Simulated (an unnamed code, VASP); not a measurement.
# BAs in two plane-wave programs

Wanted: the spread between two codes on one cell, functional and k mesh. The structure shown comes from an earlier run, which isn't shown and may have moved the atoms alone.

Method: plane waves, with VASP 6.6.1 beside it; PBEsol, in the unnamed code.

### 1. Set-up

Symmetry: F-43m, No. 216, cubic system. The conventional cell has a = 4.905 Å, b = 4.905 Å, c = 4.905 Å, α = 90.00°, β = 90.00°, γ = 90.00°. Nearest to B lie 4 As at 2.12 Å. As has 4 B at 2.12 Å nearest. Farther neighbours are not listed.

### 2. The unnamed code: elastic constants, PBEsol

The unnamed code runs on its default PAW (the set named soft_2) files.

Elastic constants are differences of stresses under small strains, so they test the stress and the mesh.

The input, input.yaml:

```yaml
crystal:
  lattice:
    - [0.0, 2.4523053973, 2.4523053973]
    - [2.4523053973, 0.0, 2.4523053973]
    - [2.4523053973, 2.4523053973, 0.0]
  atoms:
    - { symbol: B, position: [0.0, 0.0, 0.0] }
    - { symbol: As, position: [0.25, 0.25, 0.25] }
kpoints:
  mp_grid: { grid: [2, 2, 2] }
hamiltonian:
  xc: pbesol
scf:
  occupations: { method: gaussian, width: 0.02 }
output:
  forces: true
  stress: true
  eigenvalues: true
elastic:
  mode: relaxed_ion
  stencil: two_point
```

Run with:

```
$ dft run input.yaml --threads 4 --pin off --max-ram 8192MiB --backend cpu --events-out ev --progress --plain --runs-dir out
```

Numbers of over 12 decimals in the logs are rounded to 6 here.

Log:

```text
Engine: dft, aarch64-unknown-linux-gnu
Pseudopotentials: kind: paw
Pseudopotential: B, paw, valence charge 3, recommended cutoff 420 eV (normal), B.paw
Pseudopotential: As, paw, valence charge 15, recommended cutoff 420 eV (normal), As.paw
Functional definition: PBEsol
  exchange = pbesol_x
  correlation = pbesol_c
Crystal: 2 atoms, lattice volume = 29.495 Å³
Basis set: ecut = 420 eV, 561 PW (Γ), exchange–correlation on 48×48×48 points (8 copies of the dense FFT grid, shifted against one another)
Bands: 13, of which v1, the nominal top of the filled ones, is band 9 counted from 1 (8 counted from 0)
Symmetry: 24 space group operations
Space group: F-43m (ITA 216), of the structure as read, at distance tolerance 3.1e-5 Å
k-points: 3 of 8
Non-local potential: B, projectors of the file, l = 0: 2, l = 1: 2, l = 2: 1
Non-local potential: As, projectors of the file, l = 0: 2, l = 1: 2, l = 2: 3, l = 3: 1
PAW form: soft (Blöchl's): semilocal exchange-correlation on the pseudo side does not see the compensation charge
PAW frozen core: B, regenerated for the run's functional, and the local potential with it (the file was generated under x = pbe(κ = 0.804, μ = 0.219515), c = pbe(β = 0.066725))
PAW frozen core: As, regenerated for the run's functional, and the local potential with it (the file was generated under x = pbe(κ = 0.804, μ = 0.219515), c = pbe(β = 0.066725))
PAW one-centre angular grid: B, 110 points (default); XC on 64 Gauss nodes
PAW one-centre angular grid: As, 590 points (default); XC on 64 Gauss nodes
Initial density: superposition of atomic densities (neutral atoms: chi_scale 0, normalization atom), corrected by the library's trained network
Initial wavefunctions: pseudopotential atomic-orbital guess
Functional: x = pbesol(κ = 0.804, μ = 0.123457), c = pbesol(β = 0.046)
SCF iter   1: F=—  HF=-4962.924533 eV  |F-HF|=—  |Δ(HF+E_count)|=         —  Δρ=1.50e-2  dr2=8.03e-2  ethr=1.77e-3  ⟨swp⟩=6.0  Hψ=218  notcnv=0
preconditioner: auto → none  [insulator: Δε(μ)=1.366 eV  Ē_g=11.100 eV  σ=0.020 eV  W_gap=1.00  n_scr=8 (ndim 8)  ℏωp=19.3 eV  f_vac=0.003  D(μ)=0.00/eV (n_scr^D=0)  ε∞_Penn≈4.0]
SCF iter   2: F=—  HF=-4962.902111 eV  |F-HF|=—  |Δ(HF+E_count)|=   2.24e-2  Δρ=6.15e-3  dr2=1.22e-2  ethr=4.46e-4  ⟨swp⟩=2.0  Hψ=75  notcnv=0
SCF iter   3: F=—  HF=-4962.899696 eV  |F-HF|=—  |Δ(HF+E_count)|=   2.41e-3  Δρ=7.33e-4  dr2=1.58e-4  ethr=6.78e-5  ⟨swp⟩=2.0  Hψ=63  notcnv=0
SCF iter   4: F=—  HF=-4962.899690 eV  |F-HF|=—  |Δ(HF+E_count)|=   6.45e-6  Δρ=3.02e-4  dr2=1.86e-5  ethr=8.78e-7  ⟨swp⟩=2.0  Hψ=63  notcnv=0
SCF iter   5: F=—  HF=-4962.899700 eV  |F-HF|=—  |Δ(HF+E_count)|=   9.94e-6  Δρ=1.23e-4  dr2=3.12e-6  ethr=1.04e-7  ⟨swp⟩=2.0  Hψ=45  notcnv=0
SCF iter   6: F=—  HF=-4962.899702 eV  |F-HF|=—  |Δ(HF+E_count)|=   2.31e-6  Δρ=2.61e-5  dr2=1.39e-7  ethr=1.73e-8  ⟨swp⟩=3.0  Hψ=70  notcnv=0
SCF iter   7: F=—  HF=-4962.899703 eV  |F-HF|=—  |Δ(HF+E_count)|=   1.50e-6  Δρ=2.40e-6  dr2=9.80e-10  ethr=7.75e-10  ⟨swp⟩=3.0  Hψ=66  notcnv=0
SCF iter   8: F=—  HF=-4962.899703 eV  |F-HF|=—  |Δ(HF+E_count)|=  5.05e-10  Δρ=1.52e-7  dr2=4.13e-12  ethr=5.44e-12  ⟨swp⟩=2.0  Hψ=61  notcnv=0
SCF iter   9: F=-4962.899703 eV  HF=-4962.899703 eV  |F-HF|=9.09e-13  |Δ(HF+E_count)|=  5.46e-12  Δρ=1.41e-8  dr2=6.07e-14  ethr=1.00e-12  ⟨swp⟩=3.0  Hψ=152  notcnv=0
SCF 1 converged in 9 iterations: F = -4962.899703 eV  dr2 = 6.07e-14
  greatest PAW one-centre occupation: 0.999 electrons in one spin orbital (limit 2), on the As atom at site 1 (counted from 0), in its partial waves of l = 2
Crystal: 2 atoms, lattice volume = 29.436 Å³
Basis set: ecut = 420 eV, 553 PW (Γ), exchange–correlation on 48×48×48 points (8 copies of the dense FFT grid, shifted against one another)
Symmetry: 8 space group operations
k-points: 4 of 8
Initial density: handed on by an earlier stage of this run
Initial wavefunctions: those handed on with the density
iter 1 solved again at ethr=3.23e-7 eV; its pass at ethr=3.10e-3 eV (dr2=5.81e-5 eV) is discarded
SCF iter   1: F=—  HF=-4962.899601 eV  |F-HF|=—  |Δ(HF+E_count)|=         —  Δρ=3.72e-4  dr2=5.81e-5  ethr=3.23e-7  ⟨swp⟩=2.2  Hψ=338  notcnv=0
preconditioner: auto → none  [insulator: Δε(μ)=1.233 eV  Ē_g=11.078 eV  σ=0.020 eV  W_gap=1.00  n_scr=8 (ndim 8)  ℏωp=19.4 eV  f_vac=0.025  D(μ)=0.00/eV (n_scr^D=0)  ε∞_Penn≈4.1]
SCF iter   2: F=—  HF=-4962.899588 eV  |F-HF|=—  |Δ(HF+E_count)|=   1.25e-5  Δρ=1.45e-4  dr2=7.88e-6  ethr=3.23e-7  ⟨swp⟩=2.0  Hψ=62  notcnv=0
SCF iter   3: F=—  HF=-4962.899590 eV  |F-HF|=—  |Δ(HF+E_count)|=   2.32e-6  Δρ=5.20e-5  dr2=7.55e-7  ethr=4.38e-8  ⟨swp⟩=2.2  Hψ=69  notcnv=0
SCF iter   4: F=—  HF=-4962.899589 eV  |F-HF|=—  |Δ(HF+E_count)|=   1.53e-6  Δρ=1.31e-5  dr2=4.00e-8  ethr=4.19e-9  ⟨swp⟩=2.2  Hψ=74  notcnv=0
[...]
SCF iter   1: F=—  HF=-4962.899652 eV  |F-HF|=—  |Δ(HF+E_count)|=         —  Δρ=1.09e-6  dr2=1.99e-10  ethr=1.10e-11  ⟨swp⟩=7.2  Hψ=429  notcnv=0
SCF iter   2: F=—  HF=-4962.899653 eV  |F-HF|=—  |Δ(HF+E_count)|=   9.03e-7  Δρ=4.79e-7  dr2=3.09e-11  ethr=1.11e-12  ⟨swp⟩=1.4  Hψ=107  notcnv=0
SCF iter   3: F=—  HF=-4962.899653 eV  |F-HF|=—  |Δ(HF+E_count)|=  3.64e-12  Δρ=1.47e-7  dr2=7.55e-12  ethr=1.71e-13 (applied; sched 1.00e-12)  ⟨swp⟩=2.0  Hψ=81  notcnv=0
SCF iter   4: F=—  HF=-4962.899653 eV  |F-HF|=—  |Δ(HF+E_count)|=  1.82e-12  Δρ=3.85e-8  dr2=2.47e-13  ethr=4.19e-14 (applied; sched 1.00e-12)  ⟨swp⟩=2.0  Hψ=78  notcnv=0
SCF iter   5: F=-4962.899653 eV  HF=-4962.899653 eV  |F-HF|=9.09e-13  |Δ(HF+E_count)|=  9.09e-13  Δρ=7.09e-9  dr2=7.82e-15  ethr=1.00e-12  ⟨swp⟩=4.0  Hψ=193  notcnv=0
SCF 6 converged in 5 iterations: F = -4962.899653 eV  dr2 = 7.82e-15
relax step   3: F+E_penalty+E_count = -4962.89965323 eV  Δ(F+E_penalty+E_count) = -3.001e-9 eV  max|allowed force component| = 8.445e-8 eV/Å  Δτ_max = 0.0000 Å  (5 SCF iters, accepted)
[...]
relax step   1: F+E_penalty+E_count = -4962.89964841 eV  Δ(F+E_penalty+E_count) = +0.000e0 eV  max|allowed force component| = 1.387e-2 eV/Å  Δτ_max = 0.0000 Å  (9 SCF iters, accepted)
[...]
relax step   2: F+E_penalty+E_count = -4962.89965323 eV  Δ(F+E_penalty+E_count) = -4.817e-6 eV  max|allowed force component| = 3.384e-6 eV/Å  Δτ_max = 0.0003 Å  (7 SCF iters, accepted)
iter 1 solved again at ethr=1.00e-12 eV; its pass at ethr=3.10e-3 eV (dr2=8.46e-13 eV) is discarded
SCF iter   1: F=—  HF=-4962.899652 eV  |F-HF|=—  |Δ(HF+E_count)|=         —  Δρ=6.06e-8  dr2=1.11e-12  ethr=1.00e-12  ⟨swp⟩=1.0  Hψ=377  notcnv=0
SCF iter   2: F=—  HF=-4962.899653 eV  |F-HF|=—  |Δ(HF+E_count)|=   9.03e-7  Δρ=7.06e-8  dr2=2.07e-12  ethr=6.18e-15 (applied; sched 1.00e-12)  ⟨swp⟩=2.4  Hψ=114  notcnv=0
SCF iter   3: F=—  HF=-4962.899653 eV  |F-HF|=—  |Δ(HF+E_count)|=  9.09e-13  Δρ=3.10e-8  dr2=3.42e-13  ethr=1.15e-14 (applied; sched 1.00e-12)  ⟨swp⟩=1.4  Hψ=71  notcnv=0
SCF iter   4: F=-4962.899653 eV  HF=-4962.899653 eV  |F-HF|=9.09e-13  |Δ(HF+E_count)|=    0.00e0  Δρ=1.70e-8  dr2=8.92e-14  ethr=1.00e-12  ⟨swp⟩=3.0  Hψ=206  notcnv=0
SCF 10 converged in 4 iterations: F = -4962.899653 eV  dr2 = 8.92e-14
SCF converged after 9 iterations
Free energy (F): -4962.899703 eV
Harris-Foulkes:  -4962.899703 eV  (|F-HF|=9.09e-13)
Internal energy: -4962.899703 eV  (E = F + TS)
E sigma→0 (E₀):  -4962.899703 eV
Fermi energy:    10.758702 eV
--- Per-component energies (eV) ---
  E_band       = -221.932030
  E_kinetic    = 155.752164
  E_local      = -1773.765418  (includes V_loc(G=0)·N_el)
  E_nonlocal   = -656.866166
  E_hartree    = 972.591572
  E_xc         = -109.584497
  E_vxc        = -116.129436  (∫ρ·V_xc dr)
  E_paw        = -1871.135646  (= ΣΔE_a)
  E_vpaw       = 223.893682  (= ΣTr[D̂ρ^β])
  E_aug_tail   = 0.000005  (compensation charges beyond the density's cutoff)
  E_ewald      = -1680.872858
  E_core_change = 0.981140  (= ΣΔE_core)
  E_smearing   = -0.000000  (= −TS)
  E_closure    = -0.000000  (closes the sum)
  Σ components = -4962.899703   (vs F -4962.899703, Δ=0.00e0)
--- Forces (eV/Å), atoms counted from 1 ---
  atom   1  B      0.00000000    -0.00000000    -0.00000000
  atom   2  As     0.00000000    -0.00000000    -0.00000000
  max |Σ_I F_I| component: 3.37e-16 eV/Å
--- Stress (GPa, compression-positive) ---
        0.000751      -0.000000      -0.000000
        0.000000       0.000751       0.000000
       -0.000000       0.000000       0.000751
  P = ⅓ Tr σ = 0.0008 GPa (0.008 kbar)
--- Band table (eV) ---
  k-point 0: bands = [... 5 lower, -4.7019, 10.1279, 10.1279, 10.1279, 13.1559, 13.1559, 13.1559, 13.8321]
  k-point 1: bands = [... 5 lower, -2.0814, 1.7736, 8.4000, 8.4000, 12.2816, 14.6313, 14.6313, 18.5792]
  k-point 2: bands = [... 5 lower, -0.9002, 1.9824, 6.2759, 6.2759, 11.3895, 11.4164, 20.7327, 20.7327]
--- Elastic constants: 2 strain directions × 2 members + reference (group order 24) ---
  dense FFT box of the reference and of every strained cell: 24×24×24
  strains applied: 11, 23; error gains: componentwise 1.00 (the most a stress slope's error grows in a printed constant), spectral 1.73 (1 for all six strains in a standard setting)
  C = ∂σ_k/∂η_j (tension-positive GPa; Voigt order 11 22 33 23 13 12):
       253.050     52.105     52.105     -0.000      0.000      0.000
        52.105    253.050     52.105     -0.000      0.000      0.000
        52.105     52.105    253.050     -0.000      0.000      0.000
         0.000      0.000      0.000    135.989     -0.000      0.000
        -0.000     -0.000      0.000      0.000    135.989     -0.000
        -0.000      0.000     -0.000      0.000     -0.000    135.989
  reference stress σ⁰ (GPa):     -0.001     -0.001     -0.001     -0.000      0.000     -0.000
  C* (energy form; C + prestress term) asymmetry max|C*_kj − C*_jk| = 2.132e-14 GPa — a small one proves nothing (zero by symmetry where the batch's group is 432, −43m or m−3m); a large one is finite-difference/SCF noise where every solve meets its electron count
  moduli (Voigt/Reuss/Hill, GPa): K = 119.09/119.09/119.09   G = 121.78/119.14/120.46   E = 270.26   ν = 0.122
  mechanically stable: yes (min eigenvalue of sym C = 135.99 GPa)
  strain η (Voigt 11):  stress-route row diagonal C_11 = 253.05 GPa, energy-path curvature d²(F+E_count+ΔE)/dδ²/Ω₀ = 254.50 GPa
         δ    σ_11 (GPa)             F (eV)   n_scf  n_hpsi   n_pw
    -2.000e-3      -0.5058       -4962.8995890       8     978    588   relax 0 steps, max|allowed force component| 1.63e-16 eV/Å
     2.000e-3       0.5064       -4962.8995794       5     777    588   relax 0 steps, max|allowed force component| 1.09e-16 eV/Å
  strain η (Voigt 23):  stress-route row diagonal C_44 = 135.99 GPa, energy-path curvature d²(F+E_count+ΔE)/dδ²/Ω₀ = 136.17 GPa
         δ    σ_23 (GPa)             F (eV)   n_scf  n_hpsi   n_pw
    -2.000e-3      -0.2720       -4962.8996532       4     842    588   relax 3 steps, max|allowed force component| 8.45e-8 eV/Å
     2.000e-3       0.2720       -4962.8996532       4     840    588   relax 2 steps, max|allowed force component| 3.38e-6 eV/Å
```

Run time: 1.7 s. Hardware: 4 threads of Arm Neoverse V1, shared host; peak memory 0.29 GiB.

The column dr2 measures how far the density is from self-consistency, as an energy; F and HF (Harris–Foulkes) agree once it is small.

(Part 1 of 2 ends here.)

[Lines on the potential files, build, host, timing and source positions are cut from VASP's logs without a mark.]

[Logs are printed without paths, hosts, clocks, repeated set-up lines and the standing remarks that a program may print on its own settings, such as how far it seeks lower states.]

[Hosts, paths, dates, database ids (printed as entryN), source tags and the programs' standing remarks are cut or masked in the printed files.]

[VASP runs that did not converge can be left out without a line of their own.]
